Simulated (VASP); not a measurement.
# SiH4 on the (0 0 1) face of PtSe2, part 3 of 10

Does SiH4 stick to the (0 0 1) face of PtSe2, and does it stay whole? The molecule starts over a top site, inverted. The start is a cell from a database of measured crystal structures.

VASP 6.6.1, plane waves and PAW; the level of theory is named at each step.

So far. Step 2 (Relaxing the slab): The run ended after 8 ionic steps, 0.130 eV below its first step, once the forces on the free atoms met EDIFFG = -0.03. Step 3 (Potential and states of the slab): The vacuum level lies 5.69 eV above the highest filled level at the upper face; both faces agree, as the slab has next to no dipole.

The database entry behind the starting cell has ideal inner coordinates that were not refined, so it need not match the best structure at ambient conditions.

## Step 4: The free molecule

This step: PBE with TS; plane waves and PAW (H, Si) (VASP 6.6.1).

System of this step: SiH4. The cell holds 5 atoms: 4 H and 1 Si. Its edges and angles: a = 14.000 Å, b = 14.500 Å, c = 14.000 Å, α = 90.0°, β = 90.0°, γ = 90.0°. Vacuum lies along a, b and c.

The adsorption energy needs the molecule on its own, relaxed in a large box with the same cutoff and functional.

File INCAR:

```
SYSTEM = SiH4
PREC = Normal
ENCUT = 300
EDIFF = 1E-05
NELM = 120
ISMEAR = 0
SIGMA = 0.01
LREAL = Auto
ALGO = Fast
GGA = PE
IVDW = 20
NBANDS = 10
LORBIT = 11
LWAVE = .FALSE.
LCHARG = .FALSE.
NCORE = 4
LASPH = .TRUE.
IBRION = 2
NSW = 40
ISIF = 2
EDIFFG = -0.03
POTIM = 0.4
MAXMIX = 40
ISYM = 0
```

File POSCAR:

```
SiH4
1.0
   14.0000000000      0.0000000000      0.0000000000
    0.0000000000     14.5000000000      0.0000000000
    0.0000000000      0.0000000000     14.0000000000
H Si
4 1
Direct
    0.5126892700      0.4874287400      0.5709357100
    0.5831736800      0.4198391300      0.4290642900
    0.4168263200      0.4622912500      0.4290642900
    0.5380764500      0.5801608700      0.4290642900
    0.5126892700      0.4874287400      0.4652214300
```

File KPOINTS:

```
Automatic mesh
0
Gamma
1 1 1
0 0 0
```

The projector-augmented-wave data sets are H and Si (PBE family, release 64).

Started as:

```sh
$ mpirun -np 4 vasp_gam
```

Numbers of over 12 decimals in the logs are rounded to 6 here.

Output:

```text
[banner, memory and clock lines left out]
running    4 mpi-ranks, on    1 nodes
 distrk:  each k-point on    4 cores,    1 groups
 distr:  one band on    4 cores,    1 groups

 POSCAR found type information on POSCAR H Si
 POSCAR found :  2 types and       5 ions
|                                                                             |
|               ----> ADVICE to this user running VASP <----                  |
|                                                                             |
|     You have a (more or less) 'small supercell' and for smaller cells       |
|     it is recommended to use the reciprocal-space projection scheme!        |
|     The real-space optimization is not efficient for small cells and it     |
|     is also less accurate ...                                               |
|     Therefore, set LREAL=.FALSE. in the INCAR file.                         |
|                                                                             |

 LDA part: xc-table for (Slater+PW92), standard interpolation
 POSCAR, INCAR and KPOINTS ok, starting setup
 FFT: planning ... GRIDC
 FFT: planning ... GRID_SOFT
 FFT: planning ... GRID
 WAVECAR not read
 entering main loop
       N       E                     dE             d eps       ncg     rms          rms(c)
DAV:   1     0.316166557489E+02    0.31617E+02   -0.12778E+03    28   0.244E+02
DAV:   2    -0.108129005913E+02   -0.42430E+02   -0.42374E+02    22   0.689E+01
DAV:   3    -0.199345313935E+02   -0.91216E+01   -0.91085E+01    24   0.383E+01
DAV:   4    -0.202942536689E+02   -0.35972E+00   -0.35972E+00    38   0.935E+00
DAV:   5    -0.202944344598E+02   -0.18079E-03   -0.18079E-03    22   0.260E-01    0.788E+00
RMM:   6    -0.193789143318E+02    0.91552E+00   -0.34273E-01    20   0.291E+00    0.456E+00
RMM:   7    -0.188381399451E+02    0.54077E+00   -0.11715E+00    20   0.549E+00    0.554E-01
RMM:   8    -0.188464607131E+02   -0.83208E-02   -0.50390E-02    20   0.144E+00    0.318E-01
RMM:   9    -0.188407433164E+02    0.57174E-02   -0.20962E-02    20   0.813E-01    0.150E-01
RMM:  10    -0.188448773802E+02   -0.41341E-02   -0.10959E-02    20   0.542E-01    0.144E-01
RMM:  11    -0.188429287804E+02    0.19486E-02   -0.10937E-03    20   0.227E-01    0.427E-02
RMM:  12    -0.188479235339E+02   -0.49948E-02   -0.86131E-04    20   0.167E-01    0.504E-02
RMM:  13    -0.188497197620E+02   -0.17962E-02   -0.52868E-04    20   0.103E-01    0.297E-02
RMM:  14    -0.188509163288E+02   -0.11966E-02   -0.17950E-04    20   0.663E-02    0.155E-02
RMM:  15    -0.188511290995E+02   -0.21277E-03   -0.43310E-05    20   0.320E-02    0.102E-02
RMM:  16    -0.188511403247E+02   -0.11225E-04   -0.52164E-06    16   0.137E-02    0.136E-02
RMM:  17    -0.188512450718E+02   -0.10475E-03   -0.48870E-06    16   0.118E-02    0.213E-02
RMM:  18    -0.188513237025E+02   -0.78631E-04   -0.39678E-06    16   0.949E-03    0.259E-02
RMM:  19    -0.188513490138E+02   -0.25311E-04   -0.25375E-06    16   0.757E-03    0.702E-02
RMM:  20    -0.188513527400E+02   -0.37262E-05   -0.11909E-06    16   0.595E-03
 augmentation electrons   7.996562
 total        electrons   7.996562
 augmentation electrons   9.053509
 total        electrons   9.053509
 augmentation electrons -0.149974
 soft         electrons   8.146535
 total        electrons   7.996562
 translations:           1           0           1
   1 F= -.18857559E+02 E0= -.18857559E+02  d E =-.188576E+02
 curvature:   0.00 expect dE= 0.000E+00 dE for cont linesearch  0.000E+00
 trial: gam= 0.00000 g(F)=  0.101E-01 g(S)=  0.000E+00 ort = 0.000E+00 (trialstep = 0.100E+01)
 search vector abs. value=  0.101E-01
 bond charge predicted
       N       E                     dE             d eps       ncg     rms          rms(c)
DAV:   1    -0.188579260863E+02   -0.65771E-02   -0.14365E-01    30   0.272E+00    0.175E-01
RMM:   2    -0.188564448925E+02    0.14812E-02   -0.91687E-04    20   0.153E-01    0.294E-01
RMM:   3    -0.188569570528E+02   -0.51216E-03   -0.47453E-04    20   0.117E-01    0.797E-01
RMM:   4    -0.188571700674E+02   -0.21301E-03   -0.18516E-04    20   0.655E-02    0.517E-01
RMM:   5    -0.188572575602E+02   -0.87493E-04   -0.13078E-04    20   0.526E-02    0.116E-01
RMM:   6    -0.188573327303E+02   -0.75170E-04   -0.35453E-05    19   0.307E-02    0.101E-02
RMM:   7    -0.188573945727E+02   -0.61842E-04   -0.51433E-06    16   0.137E-02    0.207E-02
RMM:   8    -0.188574147376E+02   -0.20165E-04   -0.29720E-06    16   0.861E-03    0.108E-02
RMM:   9    -0.188574238916E+02   -0.91541E-05   -0.35461E-07    15   0.410E-03
 augmentation electrons   7.996493
 total        electrons   7.996493
 augmentation electrons   9.022109
 total        electrons   9.022109
 augmentation electrons -0.149889
 soft         electrons   8.146382
 total        electrons   7.996493
 translations:           1           0           1
   2 F= -.18864007E+02 E0= -.18864007E+02  d E =-.644771E-02
[...]
3 F= -.18864504E+02 E0= -.18864504E+02  d E =-.694478E-02
[...]
4 F= -.18864567E+02 E0= -.18864567E+02  d E =-.700748E-02
[...]
5 F= -.18864778E+02 E0= -.18864778E+02  d E =-.210972E-03
[...]
6 F= -.18864816E+02 E0= -.18864816E+02  d E =-.249266E-03
[...]
7 F= -.18864948E+02 E0= -.18864948E+02  d E =-.131445E-03
 trial-energy change:   -0.000131  1 .order   -0.000141   -0.000168   -0.000113
 step:   3.1965(harm=  3.1965)  dis= 0.00308  next Energy=   -18.865072 (dE=-0.256E-03)
 bond charge predicted
       N       E                     dE             d eps       ncg     rms          rms(c)
DAV:   1    -0.188583735768E+02   -0.16318E-03   -0.90072E-03    24   0.746E-01    0.308E-02
RMM:   2    -0.188583378957E+02    0.35681E-04   -0.15451E-04    20   0.686E-02    0.107E-02
RMM:   3    -0.188583410334E+02   -0.31377E-05   -0.22639E-05    19   0.314E-02
 augmentation electrons   7.996368
 total        electrons   7.996368
 augmentation electrons   8.977394
 total        electrons   8.977394
 augmentation electrons -0.149952
 soft         electrons   8.146320
 total        electrons   7.996368
 translations:           1           0           1
   8 F= -.18864925E+02 E0= -.18864925E+02  d E =-.109302E-03
 curvature:  -2.22 expect dE=-0.194E-05 dE for cont linesearch -0.308E-07
 trial: gam= 0.01708 g(F)=  0.872E-06 g(S)=  0.000E+00 ort = 0.175E-05 (trialstep = 0.148E+01)
 search vector abs. value=  0.997E-06
 reached required accuracy - stopping structural energy minimisation
```

Wall time 31 s (4 MPI ranks of Intel Xeon Platinum 8259CL at 2.50GHz (Skylake/Cascade Lake), shared host); peak memory 0.92 GiB.

Parts of OUTCAR (step 4):

```text
 Found      1 irreducible k-points:

   k-points           NKPTS =      1   k-points in BZ     NKDIM =      1   number of bands    NBANDS=     10

   dimension x,y,z NGX =    60 NGY =   64 NGZ =   60
   dimension x,y,z NGXF=   120 NGYF=  128 NGZF=  120

   ENCUT  =  300.0 eV  22.05 Ry    4.70 a.u.  19.77 20.48 19.77*2*pi/ulx,y,z

   NELECT =       8.0000    total number of electrons

 E-fermi :  -8.3195

 k-point     1 :       0.0000    0.0000    0.0000
  band No.  band energies     occupation
      1     -13.3388      2.00000
      2      -8.3855      2.00000
      3      -8.3851      2.00000
      4      -8.3833      2.00000
      5      -0.4813      0.00000
      6       0.0068      0.00000
      7       0.0102      0.00000
      8       0.0220      0.00000
      9       0.3332      0.00000
    ...

  Hirshfeld charges:
            ion         q(e)
   ------------------------------
      1     H       -0.06644175
      2     H       -0.06624200
      3     H       -0.06626489
      4     H       -0.06622147
      5     Si       0.26517012

  Number of pair interactions contributing to vdW energy:    2713

  Edisp (eV):   -0.00658

  Total      -0.65388    -0.64822    -0.65860     0.00307     0.00104     0.00159
  in kB      -0.36862    -0.36544    -0.37129     0.00173     0.00059     0.00090
  external pressure =       -0.37 kB  Pullay stress =        0.00 kB

  energy-cutoff  :      300.00
  volume of cell :     2842.00
      direct lattice vectors                 reciprocal lattice vectors
    14.000000000  0.000000000  0.000000000     0.071428571  0.000000000  0.000000000
     0.000000000 14.500000000  0.000000000     0.000000000  0.068965517  0.000000000
     0.000000000  0.000000000 14.000000000     0.000000000  0.000000000  0.071428571

 POSITION                                       TOTAL-FORCE (eV/Angst)
 -----------------------------------------------------------------------------------
      7.17787      7.06765      7.99914         0.000309     -0.000336     -0.003458
      8.17695      6.07517      6.00751        -0.000625      0.000344      0.000255
      5.81850      6.69857      6.00746         0.000266     -0.000295      0.000500
      7.53738      8.42950      6.00750        -0.000955     -0.000868      0.000405
      7.17766      7.06777      6.50529         0.001004      0.001155      0.002297
 -----------------------------------------------------------------------------------
    total drift:                                0.001224      0.004057      0.002872

  FREE ENERGIE OF THE ION-ELECTRON SYSTEM (eV)
  ---------------------------------------------------
  free  energy   TOTEN  =       -18.8649254223 eV

  energy  without entropy=      -18.8649254223  energy(sigma->0) =      -18.86492542

 total charge
# of ion       s       p       d       tot
------------------------------------------
    1        0.575   0.012   0.000   0.587
    2        0.575   0.012   0.000   0.587
    3        0.575   0.012   0.000   0.587
    4        0.575   0.012   0.000   0.587
    5        0.728   1.036   0.000   1.764
--------------------------------------------------
tot          3.029   1.083   0.000   4.112

[... 1 part as in an earlier step ...]

[... 3 further parts left out ...]
```

The steps of the relaxation:

| step | energy less that of the first step (eV) | largest force (eV/Å) |
| --- | --- | --- |
| 1 | 0.0000 | 0.2563 |
| 2 | -0.0064 | 0.0972 |
| 3 | -0.0069 | 0.0815 |
| 4 | -0.0070 | 0.0754 |
| 5 | -0.0072 | 0.0668 |
| 6 | -0.0073 | 0.0499 |
| 7 | -0.0074 | 0.0333 |
| 8 | -0.0074 | 0.0035 |

The atoms that moved most (Å):

| atom | dx | dy | dz | length |
| --- | --- | --- | --- | --- |
| H4 | 0.004 | 0.017 | 0.001 | 0.018 |
| H2 | 0.013 | -0.012 | 0.001 | 0.018 |
| H3 | -0.017 | -0.005 | 0.001 | 0.018 |
| Si5 | 0.000 | 0.000 | -0.008 | 0.008 |
| H1 | 0.000 | 0.000 | 0.006 | 0.006 |

The relaxed structure:

```xyz
5
Lattice="14.0000 0.0000 0.0000 0.0000 14.5000 0.0000 0.0000 0.0000 14.0000" Properties=species:S:1:pos:R:3
H     7.1779    7.0677    7.9991
H     8.1770    6.0752    6.0075
H     5.8185    6.6986    6.0075
H     7.5374    8.4295    6.0075
Si    7.1777    7.0678    6.5053
```

Numbers from this step:

| Property | Result |
| --- | --- |
| electronic cycles | 51 |
| electrons | 8 |
| free energy (TOTEN) | -18.86 eV |
| gap between the highest filled and lowest empty level | 7.902 eV |

The run ended after 8 ionic steps, 0.007 eV below its first step, once the forces on the free atoms met EDIFFG = -0.03.

Energy at zero smearing: -18.86493 eV.

(Continued in part 4 of 10.)

[Lines on the potential files, build, host, timing and source positions are cut from VASP's logs without a mark.]

[Logs are printed without paths, hosts, clocks, repeated set-up lines and the standing remarks that a program may print on its own settings, such as how far it seeks lower states.]

[Hosts, paths, dates, database ids (printed as entryN), source tags and the programs' standing remarks are cut or masked in the printed files.]

[Runs that stopped without an error message from VASP are left out.]

[In band tables of VASP the shares of atoms and orbitals are scaled to a sum of 1 inside the atoms' spheres.]
